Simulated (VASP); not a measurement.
# Si (P6/mmm) in VASP: notebook

Si is run at these levels: PBEsol; tasks: single point.

Everything below comes from runs of VASP 6.6.1. Logs are shortened: lines on timing, memory, paths and dates and some standing lists are left out, and cuts for length are marked.

### Step 1. The cell of the first run

It takes space group P6/mmm (No. 191, hexagonal). Conventional cell: a = 2.460 Å, b = 2.460 Å, c = 2.358 Å, α = 90.00°, β = 90.00°, γ = 120.00°. Within 3.1 Å of Si (site symmetry 6/mmm) lie 8 Si at 2.36 to 2.46 Å.

This isn't the form of Si at room conditions, which is diamond.

### Step 2. Single point, PBEsol

Contents of INCAR:

```
  PREC = Accurate
  ENCUT = 520
  EDIFF = 1E-6
  ISMEAR = 1
  SIGMA = 0.15
  LREAL = F
  LASPH = T
  NELM = 80
  ALGO = Normal
  ISIF = 2
  LWAVE = F
  LCHARG = T
  GGA = PS
  LELF = T
  LVHAR = T
  NBANDS = 8
```

Contents of KPOINTS:

```
regular mesh
0
Gamma
  12 12 11
```

Contents of POSCAR:

```
Si
1.0
    2.4601975975      0.0000000000      0.0000000000
   -1.2300987988      2.1305936178      0.0000000000
    0.0000000000      0.0000000000      2.3577289824
Si
1
Direct
    0.0000000000      0.0000000000      0.0000000000
```

Potentials or basis: VASP PAW PBE potentials, release 64 (Si).

Started as:

```bash
$ cat potpaw_PBE.64/Si/POTCAR > POTCAR
$ mpirun -np 1 vasp_std > vasp.out
```

OUTCAR:

```text
PREC = Accurate
   ENCUT = 520
   EDIFF = 1E-6
   ISMEAR = 1
   LREAL = F
   LASPH = T
   NELM = 80
   ISIF = 2
   GGA = PS

 ion  position               nearest neighbor table
   1  0.000  0.000  0.000-

  LATTYP: Found a hexagonal cell.
 ALAT       =     2.4601975975
 C/A-ratio  =     0.9583494370

  Lattice vectors:

 A1 = (   2.4601975975,   0.0000000000,   0.0000000000)
 A2 = (  -1.2300987988,   2.1305936178,   0.0000000000)
 A3 = (   0.0000000000,   0.0000000000,   2.3577289824)

Analysis of symmetry for initial positions (statically):
=====================================================================
 Subroutine PRICEL returns:
 Original cell was already a primitive cell.

 Routine SETGRP: Setting up the symmetry group for a
 hexagonal supercell.

 Subroutine GETGRP returns: Found 24 space group operations
 (whereof 24 operations were pure point group operations)
 out of a pool of 24 trial point group operations.

The static configuration has the point symmetry D_6h.

Analysis of symmetry for dynamics (positions and initial velocities):
=====================================================================
 Subroutine PRICEL returns:
 Original cell was already a primitive cell.

 Routine SETGRP: Setting up the symmetry group for a
 hexagonal supercell.

 Subroutine GETGRP returns: Found 24 space group operations
 (whereof 24 operations were pure point group operations)
 out of a pool of 24 trial point group operations.

The dynamic configuration has the point symmetry D_6h.

 Subroutine INISYM returns: Found 24 space group operations
 (whereof 24 operations are pure point group operations),
 and found     1 'primitive' translations

----------------------------------------------------------------------------------------

                                     Primitive cell

  volume of cell :      12.3585

  direct lattice vectors                    reciprocal lattice vectors
     2.460197598  0.000000000  0.000000000     0.406471416  0.234676381  0.000000000
    -1.230098799  2.130593618  0.000000000     0.000000000  0.469352762  0.000000000
     0.000000000  0.000000000  2.357728982     0.000000000  0.000000000  0.424136959

  length of vectors
     2.460197598  2.460197598  2.357728982     0.469352762  0.469352762  0.424136959

  position of ions in fractional coordinates (direct lattice)
     0.000000000  0.000000000  0.000000000

  ion indices of the primitive-cell ions
   primitive index   ion index
                 1           1

----------------------------------------------------------------------------------------

 KPOINTS: regular mesh

Automatic generation of k-mesh.
 Grid dimensions read from file:
 generate k-points for:   12   12   11

 Generating k-lattice:

  Cartesian coordinates                     Fractional coordinates (reciprocal lattice)
     0.033872618  0.019556365  0.000000000     0.083333333  0.000000000  0.000000000
     0.000000000  0.039112730  0.000000000     0.000000000  0.083333333  0.000000000
     0.000000000  0.000000000  0.038557905     0.000000000  0.000000000  0.090909091

  Length of vectors
     0.039112730  0.039112730  0.038557905

  Shift w.r.t. Gamma in fractional coordinates (k-lattice)
     0.000000000  0.000000000  0.000000000

 Subroutine IBZKPT returns following result:
 ===========================================

 Found    114 irreducible k-points:

 Following reciprocal coordinates:
            Coordinates               Weight
  0.000000  0.000000  0.000000      1.000000
  0.083333  0.000000  0.000000      6.000000
  0.166667  0.000000  0.000000      6.000000
  0.250000  0.000000  0.000000      6.000000
  0.333333  0.000000  0.000000      6.000000
  0.416667  0.000000  0.000000      6.000000
[... 16 lines left out ...]
  0.250000  0.000000  0.090909     12.000000
  0.333333  0.000000  0.090909     12.000000
 [... further k-points ...]
   k-points           NKPTS =    114   k-points in BZ     NKDIM =    114   number of bands    NBANDS=      8
   number of dos      NEDOS =    301   number of ions     NIONS =      1
   total plane-waves  NPLWV =   5832
   dimension x,y,z NGX =    18 NGY =   18 NGZ =   18
   dimension x,y,z NGXF=    36 NGYF=   36 NGZF=   36
   ions per type =               1
   NGX,Y,Z   is equivalent  to a cutoff of  12.16, 12.16, 12.69 a.u.
   NGXF,Y,Z  is equivalent  to a cutoff of  24.33, 24.33, 25.38 a.u.
 SYSTEM =  unknown system
   PREC   = accura    normal or accurate (medium, high low for compatibility)
   ISTART =      0    job   : 0-new  1-cont  2-samecut
   ICHARG =      2    charge: 1-file 2-atom 10-const
   ISPIN  =      1    spin polarized calculation?
   LNONCOLLINEAR =      F non collinear calculations
   LSORBIT =      F    spin-orbit coupling
   LASPH  =      T    aspherical Exc in radial PAW
   ENCUT  =  520.0 eV  38.22 Ry    6.18 a.u.   4.57  4.57  4.38*2*pi/ulx,y,z
   NELM   =     80;   NELMIN=  2; NELMDL= -5     # of ELM steps
   EDIFF  = 0.1E-05   stopping-criterion for ELM
   LREAL  =      F    real-space projection
   EDIFFG = 0.1E-04   stopping-criterion for IOM
   NSW    =      0    number of steps for IOM
   IBRION =     -1    ionic relax: 0-MD 1-quasi-New 2-CG
   NFREE  =      0    steps in history (QN), initial steepest desc. (CG)
   ISIF   =      2    stress and relaxation
   ISYM   =      2    0-nonsym 1-usesym 2-fastsym
   POTIM  = 0.5000    time-step for ionic-motion
   TEBEG  =    0.0;   TEEND  =   0.0 temperature during run
   PSTRESS=    0.0 pullay stress
   NELECT =       4.0000    total number of electrons
   NUPDOWN=      -1.0000    fix difference up-down
   EMIN   =  10.00;   EMAX   =-10.00  energy-range for DOS
   EFERMI =   0.00;   METHOD = LEGACY
   ISMEAR =     1;   SIGMA  =   0.15  broadening in eV -4-tet -1-fermi 0-gaus
   EFERMI_NEDOS =   21; number of points for ismear=-14 and -15
   IALGO  =     38    algorithm
   IMIX   =      4    mixing-type and parameters
     AMIX     =   0.40;   BMIX     =  1.00
     AMIX_MAG =   1.60;   BMIX_MAG =  1.00
  volume/ion in A,a.u.               =      12.36        83.40
  Fermi-wavevector in a.u.,A,eV,Ry     =   1.124018  2.124086 17.189830  1.263417
  Thomas-Fermi vector in A             =   2.260688
   LORBIT       =      0    0 simple, 1 ext, 2 COOP (PROOUT), +10 PAW based schemes
   GGA     = PS    functional components
   LHFCALC =     F    Hartree Fock is set to
   AEXX    =    0.0000 exact exchange contribution
   IVDW    =     0    specifies the selected vdW correction
   LEPSILON=     F    determine dielectric tensor
   LRPA    =     F    only Hartree local field effects (RPA)
 non-spin polarized calculation
 Methfessel and Paxton  Order N= 1 SIGMA  =   0.15
  energy-cutoff  :      520.00
  volume of cell :       12.36
 maximum number of plane-waves:       346
   NGX =  9   NGY =  9   NGZ =  9

 number of electron       4.0000000 magnetization

 Free energy of the ion-electron system (eV)
  ---------------------------------------------------
  ext. energy  EPLUGINS =         0.00000000
  ---------------------------------------------------
  free energy    TOTEN  =        -5.36497808 eV

  energy without entropy =       -5.36574362  energy(sigma->0) =       -5.36523326

 E-fermi :  12.0217     XC(G=0): -11.8321

 val. band max:       11.9140645648   @ k =   0.3333   0.2500   0.4545
 cond. band min:      12.1004048333   @ k =   0.4167   0.0000   0.4545
 fundamental gap:      0.1863402685
 Fermi energy:        12.0216756492

 k-point     1 :       0.0000    0.0000    0.0000
  band No.  band energies     occupation
      1      -3.7528      2.00000
      2      19.4429      0.00000
      3      20.6473      0.00000
      4      24.7932      0.00000
      5      24.7932      0.00000
      6      25.2139      0.00000
      7      25.2139      0.00000
      8      31.0082      0.00000

 k-point     2 :       0.0833    0.0000    0.0000
  band No.  band energies     occupation
      1      -3.5309      2.00000
      2      19.0177      0.00000
      3      20.8318      0.00000
      4      22.2118      0.00000
      5      22.9396      0.00000
      6      25.9883      0.00000
      7      27.4437      0.00000
      8      33.2295      0.00000

 k-point     3 :       0.1667    0.0000    0.0000
  band No.  band energies     occupation
      1      -2.8668      2.00000
      2      16.7180      0.00000
      3      20.5024      0.00000
      4      21.2683      0.00000
      5      21.3853      0.00000
      6      26.0568      0.00000
      7      30.2362      0.00000
      8      36.1630      0.00000

 k-point     4 :       0.2500    0.0000    0.0000
  band No.  band energies     occupation
      1      -1.7657      2.00000
      2      13.2702     -0.00000
      3      19.8578      0.00000
      4      19.9700      0.00000
      5      22.3074      0.00000
      6      26.5318      0.00000
      7      33.3695      0.00000
      8      35.0918      0.00000

 k-point     5 :       0.3333    0.0000    0.0000
  band No.  band energies     occupation
      1      -0.2357      2.00000
      2       9.8873      2.00000
      3      19.0446      0.00000
      4      19.3459      0.00000
      5      23.5950      0.00000
      6      27.6710      0.00000
      7      32.2830      0.00000
      8      36.5240      0.00000

 k-point     6 :       0.4167    0.0000    0.0000
  band No.  band energies     occupation
      1       1.7118      2.00000
      2       6.7974      2.00000
      3      18.4903      0.00000
      4      18.9789      0.00000
      5      25.2347      0.00000
      6      29.3939      0.00000
      7      29.6735      0.00000
      8      34.1498      0.00000

 k-point     7 :       0.5000    0.0000    0.0000
  band No.  band energies     occupation
      1       4.0574      2.00000
      2       4.0674      2.00000
      3      18.3057      0.00000
      4      18.8460      0.00000
      5      26.8698      0.00000
      6      27.7067      0.00000
      7      31.2667      0.00000
      8      31.9763      0.00000

 k-point     8 :       0.0833    0.0833    0.0000
  band No.  band energies     occupation
      1      -3.0879      2.00000
      2      17.9260      0.00000
      3      19.5647      0.00000
      4      21.2008      0.00000
      5      22.4683      0.00000
      6      26.7695      0.00000
      7      28.5237      0.00000
      8      36.4486      0.00000

 k-point     9 :       0.1667    0.0833    0.0000
  band No.  band energies     occupation
      1      -2.2053      2.00000
      2      15.1513      0.00000
      3      17.5157      0.00000
      4      21.9387      0.00000
      5      22.4692      0.00000
      6      26.9833      0.00000
      7      30.7672      0.00000
      8      36.4411      0.00000

 k-point    10 :       0.2500    0.0833    0.0000
  band No.  band energies     occupation
      1      -0.8897      2.00000
      2      11.7011      2.01002
      3      16.4068      0.00000
      4      22.3973      0.00000
      5      23.0438      0.00000
      6      27.4782      0.00000
      7      33.7158      0.00000
      8      33.7423      0.00000
[... 78 lines left out ...]
 k-point    18 :       0.3333    0.2500    0.0000
  band No.  band energies     occupation
      1       4.2756      2.00000
      2       6.8008      2.00000
      3       9.2877      2.00000
      4      27.2922      0.00000
      5      27.8278      0.00000
      6      29.7137      0.00000
      7      32.1983      0.00000
      8      32.3767      0.00000

 k-point    19 :       0.3333    0.3333    0.0000
  band No.  band energies     occupation
      1       6.5713      2.00000
      2       6.5713      2.00000
      3       6.6351      2.00000
      4      28.3103      0.00000
      5      29.1009      0.00000
      6      30.1953      0.00000
      7      30.1953      0.00000
      8      33.8516      0.00000

 k-point    20 :       0.0000    0.0000    0.0909
  band No.  band energies     occupation
      1      -3.5400      2.00000
      2      16.3054      0.00000
      3      23.7725      0.00000
      4      24.9527      0.00000
      5      24.9527      0.00000
      6      25.3832      0.00000
      7      25.3832      0.00000
      8      31.2147      0.00000

 k-point    21 :       0.0833    0.0000    0.0909
  band No.  band energies     occupation
      1      -3.3183      2.00000
      2      16.3769      0.00000
      3      21.6493      0.00000
      4      23.1089      0.00000
      5      23.8581      0.00000
      6      26.5548      0.00000
      7      27.6001      0.00000
      8      33.4272      0.00000

 k-point    22 :       0.1667    0.0000    0.0909
  band No.  band energies     occupation
      1      -2.6549      2.00000
      2      16.0562      0.00000
      3      18.6074      0.00000
      4      21.4414      0.00000
      5      23.0719      0.00000
      6      27.4159      0.00000
      7      30.3769      0.00000
      8      35.3382      0.00000

 k-point    23 :       0.2500    0.0000    0.0909
  band No.  band energies     occupation
      1      -1.5550      2.00000
      2      13.3688     -0.00000
      3      18.1821      0.00000
      4      20.1454      0.00000
      5      22.4334      0.00000
      6      28.5198      0.00000
      7      33.0543      0.00000
      8      33.4718      0.00000

 k-point    24 :       0.3333    0.0000    0.0909
  band No.  band energies     occupation
      1      -0.0270      2.00000
      2      10.0637      2.00000
      3      18.5507      0.00000
      4      19.2214      0.00000
      5      22.4368      0.00000
      6      29.7948      0.00000
      7      30.4073      0.00000
      8      36.4214      0.00000

 [... further k-points ...]
[... 5 lines left out ...]
  --------------------------------------------------------------------------------------
  -------------------------------------------------------------------------------------
  Total        2.3301726      2.3301726      2.3390006     -0.0000000     -0.0000000      0.0000000
  in kB      302.0884954    302.0884954    303.2329657     -0.0000000     -0.0000000      0.0000000
  external PRESSURE =     302.4699855 kB  Pullay stress =       0.0000000 kB

 VOLUME and BASIS-vectors are now :
 -----------------------------------------------------------------------------
  energy-cutoff  :      520.00
  volume of cell :       12.36
      direct lattice vectors                 reciprocal lattice vectors
     2.460197598  0.000000000  0.000000000     0.406471416  0.234676381  0.000000000
    -1.230098799  2.130593618  0.000000000     0.000000000  0.469352762  0.000000000
     0.000000000  0.000000000  2.357728982     0.000000000  0.000000000  0.424136959

 POSITION                                       TOTAL-FORCE (eV/Angst)
 -----------------------------------------------------------------------------------
      0.00000      0.00000      0.00000         0.000000      0.000000      0.000000
 -----------------------------------------------------------------------------------
    total drift:                               -0.000000      0.000000      0.000000

  FREE ENERGIE OF THE ION-ELECTRON SYSTEM (eV)
  ---------------------------------------------------
  free  energy   TOTEN  =        -5.3649780754 eV

  energy  without entropy=       -5.3657436246  energy(sigma->0) =       -5.36523326
```

Run time: 6.2 s. Hardware: 1 thread of Intel Xeon Platinum 8488C (Sapphire Rapids), shared host; peak memory 0.11 GiB.

What came out:

- Free energy: -5.3650 eV
- Pressure: 30.2 GPa
- Band gap on the k mesh: zero (bands 2 and 3 overlap by 12.81 eV)

Stress tensor (GPa, compression positive):
```
30.21  0.00  0.00
 0.00 30.21  0.00
 0.00  0.00 30.32
```

Caveat: the cell stands under pressure; the PAW data sets were made with another functional, which shifts forces and pressure a little.

### Step 3. Single point, PBEsol

This run uses another cell than the first one, of 11.88 Å³/atom.

Contents of INCAR:

```
SYSTEM = Si
PREC = Accurate ; ENCUT = 520
EDIFF = 1E-6 ; ISMEAR = 1
SIGMA = 0.15 ; LREAL = .FALSE.
LASPH = .TRUE. ; NELM = 80
ALGO = Normal ; ISIF = 2
LWAVE = .FALSE. ; LCHARG = .TRUE.
GGA = PS ; LELF = .TRUE.
LVHAR = .TRUE. ; NBANDS = 8
```

Contents of KPOINTS:

```
regular mesh
0
G
  12 12 11
  0 0 0
```

Contents of POSCAR:

```
Si
1.0
    2.4268352650      0.0000000000      0.0000000000
   -1.2134176325      2.1017009903      0.0000000000
    0.0000000000      0.0000000000      2.3292447042
Si
1
Direct
    0.0000000000      0.0000000000      0.0000000000
```

Potentials or basis: VASP PAW PBE potentials, release 64 (Si).

Started as:

```bash
$ cat potpaw_PBE.64/Si/POTCAR > POTCAR
$ mpirun -np 1 vasp_std > vasp.out
```

Run time: 7.3 s. Hardware: 1 thread of Intel Xeon Platinum 8488C (Sapphire Rapids), shared host; peak memory 0.11 GiB.

It converged, with:

- Free energy: -5.2601 eV
- Pressure: 40.3 GPa
- Band gap on the k mesh: zero (bands 2 and 3 overlap by 12.76 eV)

Levels at points of the mesh, in eV from the Fermi level:
```csv
k point,band 1,band 2,band 3,band 4,band 5
"(0.00, 0.00, 0.00)",-16.19,7.40,8.85,13.31,13.31
"(0.50, 0.00, 0.00)",-8.24,-8.09,6.52,6.86,15.39
```

Caveat: the cell stands under pressure; the PAW data sets were made with another functional, which shifts forces and pressure a little.

[end of part 1 of 2]
